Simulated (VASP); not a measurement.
# Si (Imma) in VASP: a series of runs, part 2 of 2

VASP 6.6.1. The steps go on from the part before.

### 4 Single point, PBE (strain -0.0100 x Voigt [0, 0, 0, 1, 0, 0])

Contents of INCAR:

```
  ALGO = Normal
  EDIFF = 1E-7
  ENCUT = 520
  GGA = PE
  ISIF = 2
  ISMEAR = 0
  LASPH = T
  LCHARG = F
  LREAL = F
  LWAVE = F
  NBANDS = 11
  NELM = 100
  PREC = Accurate
  SIGMA = 0.05
```

Contents of KPOINTS:

```
k-points
0
Gamma
  8 8 8
```

Contents of POSCAR:

```
Si
1.0
    0.0000000000      2.7212067861      2.7212067861
    2.7348811921     -0.0136744060      2.7348811921
    2.7348811921      2.7348811921     -0.0136744060
Si
2
Direct
    0.5000000000      0.5000000000      0.5000000000
    0.7500000000      0.7500000000      0.7500000000
```

Potentials or basis: VASP PAW PBE potentials, release 64 (Si).

On the command line:

```sh
cat potpaw_PBE.64/Si/POTCAR > POTCAR
mpirun -np 1 vasp_std > vasp.out
```

OUTCAR:

```text
EDIFF = 1E-7
   ENCUT = 520
   GGA = PE
   ISIF = 2
   ISMEAR = 0
   LASPH = T
   LREAL = F
   NELM = 100
   PREC = Accurate

 ion  position               nearest neighbor table
   1  0.500  0.500  0.500-   2 2.36   2 2.36   2 2.38   2 2.38
   2  0.750  0.750  0.750-   1 2.36   1 2.36   1 2.38   1 2.38

  LATTYP: Found a body centered orthorhombic cell.
 ALAT       =     3.8483675429
 B/A-ratio  =     1.0100502513
 C/A-ratio  =     1.4213201632

  Lattice vectors:

 A1 = (  -2.7348811921,   0.0136744060,  -2.7348811921)
 A2 = (  -2.7348811921,  -0.0136744060,   2.7348811921)
 A3 = (   2.7348811921,   2.7348811921,  -0.0136744060)

Analysis of symmetry for initial positions (statically):
=====================================================================
 Subroutine PRICEL returns:
 Original cell was already a primitive cell.

 Routine SETGRP: Setting up the symmetry group for a
 body centered orthorhombic supercell.

 Subroutine GETGRP returns: Found  8 space group operations
 (whereof  4 operations were pure point group operations)
 out of a pool of  8 trial point group operations.

The static configuration has the point symmetry C_2v.
 The point group associated with its full space group is D_2h.

Analysis of symmetry for dynamics (positions and initial velocities):
=====================================================================
 Subroutine PRICEL returns:
 Original cell was already a primitive cell.

 Routine SETGRP: Setting up the symmetry group for a
 body centered orthorhombic supercell.

 Subroutine GETGRP returns: Found  8 space group operations
 (whereof  4 operations were pure point group operations)
 out of a pool of  8 trial point group operations.

The dynamic configuration has the point symmetry C_2v.
 The point group associated with its full space group is D_2h.

 Subroutine INISYM returns: Found  8 space group operations
 (whereof  4 operations are pure point group operations),
[... 117 lines left out ...]
  volume/ion in A,a.u.               =      20.46       138.04
  Fermi-wavevector in a.u.,A,eV,Ry     =   0.950225  1.795666 12.285086  0.902928
  Thomas-Fermi vector in A             =   2.078582
   LORBIT       =      0    0 simple, 1 ext, 2 COOP (PROOUT), +10 PAW based schemes
   GGA     = PE    functional components
   LHFCALC =     F    Hartree Fock is set to
   AEXX    =    0.0000 exact exchange contribution
   IVDW    =     0    specifies the selected vdW correction
   LEPSILON=     F    determine dielectric tensor
   LRPA    =     F    only Hartree local field effects (RPA)
 non-spin polarized calculation
 Gauss-broadening in eV      SIGMA  =   0.05
  energy-cutoff  :      520.00
  volume of cell :       40.91
 maximum number of plane-waves:      1117
 NGX is ok and might be reduce to    30
   NGX = 15   NGY = 15   NGZ = 15

 number of electron       8.0000001 magnetization

 Free energy of the ion-electron system (eV)
  ---------------------------------------------------
  ext. energy  EPLUGINS =         0.00000000
  ---------------------------------------------------
  free energy    TOTEN  =       -10.84481851 eV

  energy without entropy =      -10.84481851  energy(sigma->0) =      -10.84481851

 E-fermi :   5.9056     XC(G=0):  -9.3242

 val. band max:        5.6233040402   @ k =   0.0000   0.0000   0.0000
 cond. band min:       6.2610331917   @ k =   0.0000   0.3750   0.3750
 fundamental gap:      0.6377291516
 Fermi energy:         5.9055949971

 k-point     1 :       0.0000    0.0000    0.0000
  band No.  band energies     occupation
      1      -6.1993      2.00000
      2       5.6017      2.00000
      3       5.6114      2.00000
      4       5.6233      2.00000
      5       8.0938      0.00000
      6       8.1512      0.00000
      7       8.2434      0.00000
      8       8.7572      0.00000
      9      13.3205      0.00000
     10      13.3214      0.00000
     11      13.4890      0.00000
[... 309 lines left out ...]
 k-point    24 :       0.2500    0.3750    0.0000
  band No.  band energies     occupation
      1      -4.4503      2.00000
      2       0.7092      2.00000
      3       2.9825      2.00000
      4       3.4569      2.00000
      5       6.9916      0.00000
      6       8.5411      0.00000
      7      11.5753      0.00000
      8      11.8260      0.00000
      9      15.4768      0.00000
     10      15.5862      0.00000
     11      17.1719      0.00000

 [... further k-points ...]
[... 5 lines left out ...]
  --------------------------------------------------------------------------------------
  -------------------------------------------------------------------------------------
  Total       -0.0110841     -0.0101031     -0.0101031      0.0000000      0.2528040      0.0000000
  in kB       -0.4340880     -0.3956680     -0.3956680      0.0000000      9.9005663      0.0000000
  external PRESSURE =      -0.4084747 kB  Pullay stress =       0.0000000 kB

 VOLUME and BASIS-vectors are now :
 -----------------------------------------------------------------------------
  energy-cutoff  :      520.00
  volume of cell :       40.91
      direct lattice vectors                 reciprocal lattice vectors
     0.000000000  2.721206786  2.721206786    -0.182823298  0.183742008  0.183742008
     2.734881192 -0.013674406  2.734881192     0.182823298 -0.181913730  0.181913730
     2.734881192  2.734881192 -0.013674406     0.182823298  0.181913730 -0.181913730

 POSITION                                       TOTAL-FORCE (eV/Angst)
 -----------------------------------------------------------------------------------
      2.73488      2.72121      2.72121        -0.089786      0.000000      0.000000
      4.10232      4.08181      4.08181         0.089786     -0.000000     -0.000000
 -----------------------------------------------------------------------------------
    total drift:                                0.000000     -0.000000     -0.000000

  FREE ENERGIE OF THE ION-ELECTRON SYSTEM (eV)
  ---------------------------------------------------
  free  energy   TOTEN  =       -10.8448185125 eV

  energy  without entropy=      -10.8448185125  energy(sigma->0) =      -10.84481851
```

OSZICAR:

```text
N       E                     dE             d eps       ncg     rms          rms(c)
DAV:   1     0.841581753818E+01    0.84158E+01   -0.33075E+03  2090   0.590E+02
DAV:   2    -0.104301291562E+02   -0.18846E+02   -0.18021E+02  2793   0.855E+01
DAV:   3    -0.110089564317E+02   -0.57883E+00   -0.57742E+00  2644   0.133E+01
DAV:   4    -0.110135911235E+02   -0.46347E-02   -0.46342E-02  2545   0.150E+00
DAV:   5    -0.110136353808E+02   -0.44257E-04   -0.44257E-04  2599   0.137E-01    0.475E+00
DAV:   6    -0.108972341294E+02    0.11640E+00   -0.65394E-02  2380   0.105E+00    0.289E+00
DAV:   7    -0.108432929524E+02    0.53941E-01   -0.12817E-01  2390   0.158E+00    0.168E-01
DAV:   8    -0.108445808823E+02   -0.12879E-02   -0.58020E-03  2426   0.410E-01    0.802E-02
DAV:   9    -0.108447915281E+02   -0.21065E-03   -0.20402E-04  2611   0.869E-02    0.582E-02
DAV:  10    -0.108448173379E+02   -0.25810E-04   -0.22240E-05  2478   0.270E-02    0.522E-03
DAV:  11    -0.108448182753E+02   -0.93747E-06   -0.24450E-06  2565   0.820E-03    0.330E-03
DAV:  12    -0.108448185126E+02   -0.23726E-06   -0.27651E-07  2465   0.327E-03    0.965E-04
DAV:  13    -0.108448185125E+02    0.12778E-09   -0.41212E-08  2222   0.113E-03
   1 F= -.10844819E+02 E0= -.10844819E+02  d E =-.846016E-18
```

stdout:

```text
POSCAR found type information on POSCAR Si
 POSCAR found :  1 types and       2 ions
 scaLAPACK will be used
 LDA part: xc-table for (Slater+PW92), standard interpolation
 POSCAR, INCAR and KPOINTS ok, starting setup
 FFT: planning ... GRIDC
 FFT: planning ... GRID_SOFT
 FFT: planning ... GRID
 WAVECAR not read
 entering main loop
```

It used 32 s of CPU time on 1 thread of AMD EPYC 7R13 Processor (Zen 3), with other jobs on the host.

What came out:

- Free energy: -10.8448 eV
- Pressure: 0.0 GPa
- Largest force: 0.090 eV/Å
- Band gap on the k mesh: 0.64 eV, indirect (least direct gap 2.47 eV)

Forces on the atoms (eV/Å):
```
Si  -0.090  0.000  0.000
Si   0.090  0.000  0.000
```

Caveat: the cell differs from its parent crystal (strain -0.0100 x Voigt [0, 0, 0, 1, 0, 0]).

### 5 Overview

```tsv
cell	gap on the mesh (eV)	pressure (GPa)	largest force (eV/Å)
a = 3.829, b = 3.868, c = 3.868 Å, angles 60.7, 60.3, 60.3°, 2 atoms	0.62	0.0	0.18
a = 3.897, b = 3.868, c = 3.868 Å, angles 59.5, 59.8, 59.8°, 2 atoms	0.63	0.0	0.13
a = 3.848, b = 3.868, c = 3.868 Å, angles 60.3, 60.2, 60.2°, 2 atoms	0.64	0.0	0.09
```

Alike in all rows: task single point; level PBE; potentials or basis VASP PAW PBE potentials, release 64 (Si); no spin polarisation; k mesh 8 × 8 × 8; cutoff (eV) 520; smearing gaussian 0.05 eV.

Total energies depend on the potentials used, so only differences within one code and one set of settings carry meaning.
